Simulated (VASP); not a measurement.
# Au8Br7 (a cell with a defect) in VASP: a series of runs, part 2 of 2

VASP 6.6.1.

### Step 4. Single point, PBE

The input, INCAR:

```
SYSTEM = Au8Br7
PREC = Accurate ; ENCUT = 520
EDIFF = 1E-7 ; ISMEAR = -1
SIGMA = 0.1 ; LREAL = Auto
LASPH = .True. ; NELM = 100
ALGO = Fast ; ISIF = 2
LWAVE = .False. ; LCHARG = .False.
GGA = PE ; NBANDS = 82
```

The input, KPOINTS:

```
regular mesh
0
Gamma
  3 3 2
  0 0 0
```

The input, POSCAR:

```
Au8Br7
1.0
   -3.4350960000      3.4350960000      4.5794680000
    3.4350960000     -3.4350960000      4.5794680000
    6.8701920000      6.8701920000     -9.1589360000
Au Br
8 7
Direct
   -0.0806193690     -0.0151060617     -0.0713028835
    0.0060197558      0.4918387839      0.0046078770
    0.4416913656     -0.0751695896      0.2368096845
   -0.0229549492     -0.0120533616      0.2692719505
   -0.0021842442      0.0218460886      0.5097570053
    0.1778450302      0.7000994301      0.5922512791
    0.5997327189      0.0763001861      0.7633418396
   -0.0054202230     -0.0370305477      0.7348076298
    0.3658771213      0.0961526361      0.1031648752
    0.1638399073      0.4174792525      0.3746286130
    0.5697953201      0.7675829511      0.3795476895
    0.4160936571      0.3089365354      0.6546221707
    0.1829651299      0.4152021620      0.8699708101
    0.8039994213      0.5436506567      1.1244387348
    0.8173877829      0.5137272738      0.5920656948
```

Potentials or basis: VASP PAW PBE potentials, release 64 (Au, Br).

Run with:

```sh
> cat potpaw_PBE.64/Au/POTCAR potpaw_PBE.64/Br/POTCAR > POTCAR
> mpirun -np 1 vasp_std > vasp.out
```

OUTCAR:

```text
SYSTEM = Au8Br7
   PREC = Accurate
   ENCUT = 520
   EDIFF = 1E-7
   ISMEAR = -1
   LREAL = Auto
   LASPH = .True.
   NELM = 100
   ISIF = 2
   GGA = PE

 ion  position               nearest neighbor table
   1  0.919  0.985  0.929-   9 2.54   7 2.61   8 2.80   2 2.97
   2  0.006  0.492  0.005-  14 2.46  13 2.47   7 2.81   3 2.92   1 2.97
   3  0.442  0.925  0.237-   9 2.43  11 2.43   2 2.92   4 3.35   4 3.37   5 3.50
   4  0.977  0.988  0.269-  10 2.43  14 2.44   5 3.05   3 3.35   3 3.37
   5  0.998  0.022  0.510-  12 2.45  11 2.46   6 2.93   4 3.05   8 3.22   3 3.50
   6  0.178  0.700  0.592-  10 2.56  15 2.64   7 2.68   8 2.74   5 2.93
   7  0.600  0.076  0.763-  12 2.59   1 2.61   6 2.68   2 2.81   8 2.93
   8  0.995  0.963  0.735-  15 2.47  13 2.50   6 2.74   1 2.80   7 2.93   5 3.22
   9  0.366  0.096  0.103-   3 2.43   1 2.54
  10  0.164  0.417  0.375-   4 2.43   6 2.56
  11  0.570  0.768  0.380-   3 2.43   5 2.46
  12  0.416  0.309  0.655-   5 2.45   7 2.59
  13  0.183  0.415  0.870-   2 2.47   8 2.50
  14  0.804  0.544  0.124-   4 2.44   2 2.46
  15  0.817  0.514  0.592-   8 2.47   6 2.64

  LATTYP: Found a base centered orthorhombic cell.
 ALAT       =     9.1589360000
 B/A-ratio  =     1.0608130358
 C/A-ratio  =     1.0608130358

  Lattice vectors:

 A1 = (  -3.4350960000,   3.4350960000,   4.5794680000)
 A2 = (   3.4350960000,  -3.4350960000,   4.5794680000)
 A3 = (   6.8701920000,   6.8701920000,   0.0000000000)

Analysis of symmetry for initial positions (statically):
=====================================================================
 Subroutine PRICEL returns:
 Original cell was already a primitive cell.

 Routine SETGRP: Setting up the symmetry group for a
 base centered orthorhombic supercell.

 Subroutine GETGRP returns: Found  1 space group operations
 (whereof  1 operations were pure point group operations)
[... 184 lines left out ...]
 maximum number of plane-waves:     11667
 NGX is ok and might be reduce to    50
   NGX = 25   NGY = 25   NGZ = 49

 number of electron     137.0000002 magnetization

 Free energy of the ion-electron system (eV)
  ---------------------------------------------------
  ext. energy  EPLUGINS =         0.00000000
  ---------------------------------------------------
  free energy    TOTEN  =       -37.41172078 eV

  energy without entropy =      -37.30058030  energy(sigma->0) =      -37.35615054

 E-fermi :   2.4136     XC(G=0):  -8.9189

 val. band max:        2.3811823153   @ k =  -0.3333   0.3333   0.5000
 cond. band min:       2.5202092698   @ k =   0.0000   0.0000   0.0000
 fundamental gap:      0.1390269545
 Fermi energy:         2.4136440712

 k-point     1 :       0.0000    0.0000    0.0000
  band No.  band energies     occupation
      1     -13.2664      2.00000
      2     -13.0670      2.00000
      3     -12.9409      2.00000
      4     -12.7104      2.00000
      5     -12.6144      2.00000
      6     -12.5324      2.00000
[... 819 lines left out ...]
     79       7.4226      0.00000
     80       7.5768      0.00000
 [bands above 80 left out]

------------------------ aborting loop because EDIFF is reached ----------------------------------------

  FORCE on cell =-STRESS in cart. coord.  units (eV):
  Direction    XX          YY          ZZ          XY          YZ          ZX
  --------------------------------------------------------------------------------------
  -------------------------------------------------------------------------------------
  Total        3.3926012      5.1042819      4.7305867      0.1924682     -1.0202828      0.2401858
  in kB       12.5736285     18.9174443     17.5324582      0.7133240     -3.7813630      0.8901743
  external PRESSURE =      16.3411770 kB  Pullay stress =       0.0000000 kB

 VOLUME and BASIS-vectors are now :
 -----------------------------------------------------------------------------
  energy-cutoff  :      520.00
  volume of cell :      432.30
      direct lattice vectors                 reciprocal lattice vectors
    -3.435096000  3.435096000  4.579468000     0.000000000  0.145556340  0.109182988
     3.435096000 -3.435096000  4.579468000     0.145556340  0.000000000  0.109182988
     6.870192000  6.870192000 -9.158936000     0.072778170  0.072778170  0.000000000

 POSITION                                       TOTAL-FORCE (eV/Angst)
 -----------------------------------------------------------------------------------
      6.60537      6.15528      0.21469        -0.002530     -0.007655      0.005716
      1.70049     -1.63718      2.23772         0.000754      0.001917     -0.000055
      3.28656     -0.03270      4.08902        -0.001494     -0.001539     -0.003023
      1.88740      1.81250      6.53237        -0.003528      0.000490     -0.000179
      0.14958      6.85468      0.00068        -0.001856      0.007062     -0.002906
      5.86287      2.27489     -1.40387        -0.004581     -0.000138      0.000310
      3.44626      7.04235     -3.89553        -0.006039      0.005110      0.000003
      4.93968      5.15685      2.23448         0.006226      0.000178     -0.002389
     -0.21777      1.63529      1.17097        -0.002886     -0.000192     -0.001177
      3.44505      1.70249     -0.76907         0.006512     -0.005050     -0.003117
      3.28699      1.92815      2.64823         0.006288     -0.003675      0.012533
      4.12929      4.86548     -2.67539        -0.001448     -0.000402     -0.006319
      6.77462      5.17911     -5.22872        -0.007460      0.005446     -0.005959
     -0.03940      1.74924      5.03179         0.007353      0.003477      0.005399
      3.02450      5.11071      0.67311         0.004689     -0.005031      0.001163
 -----------------------------------------------------------------------------------
    total drift:                                0.003595      0.000197      0.011855

  FREE ENERGIE OF THE ION-ELECTRON SYSTEM (eV)
  ---------------------------------------------------
  free  energy   TOTEN  =       -37.4117207823 eV

  energy  without entropy=      -37.3005803008  energy(sigma->0) =      -37.35615054
```

Run time: 5.9 min. Hardware: 1 thread of Intel Xeon 6975P-C (Granite Rapids), shared host; peak memory 0.65 GiB.

What came out:

- Free energy: -37.4117 eV
- Pressure: 1.6 GPa
- Largest force: 0.014 eV/Å
- Band gap on the k mesh: none (metal or under the smearing width)

Forces on the atoms (eV/Å):
```
Au  -0.003 -0.008  0.006
Au   0.001  0.002  0.000
Au  -0.001 -0.002 -0.003
Au  -0.004  0.000  0.000
Au  -0.002  0.007 -0.003
Au  -0.005  0.000  0.000
Au  -0.006  0.005  0.000
Au   0.006  0.000 -0.002
Br  -0.003  0.000 -0.001
Br   0.007 -0.005 -0.003
Br   0.006 -0.004  0.013
Br  -0.001  0.000 -0.006
Br  -0.007  0.005 -0.006
Br   0.007  0.003  0.005
Br   0.005 -0.005  0.001
```

Caveat: the k mesh is coarse (spacing up to 0.38 Å⁻¹), so the values aren't converged; an odd number of electrons without spin polarisation forces a metal; a magnetic or distorted state may lie lower. Spin-orbit coupling is left out, which matters for the levels of Au.
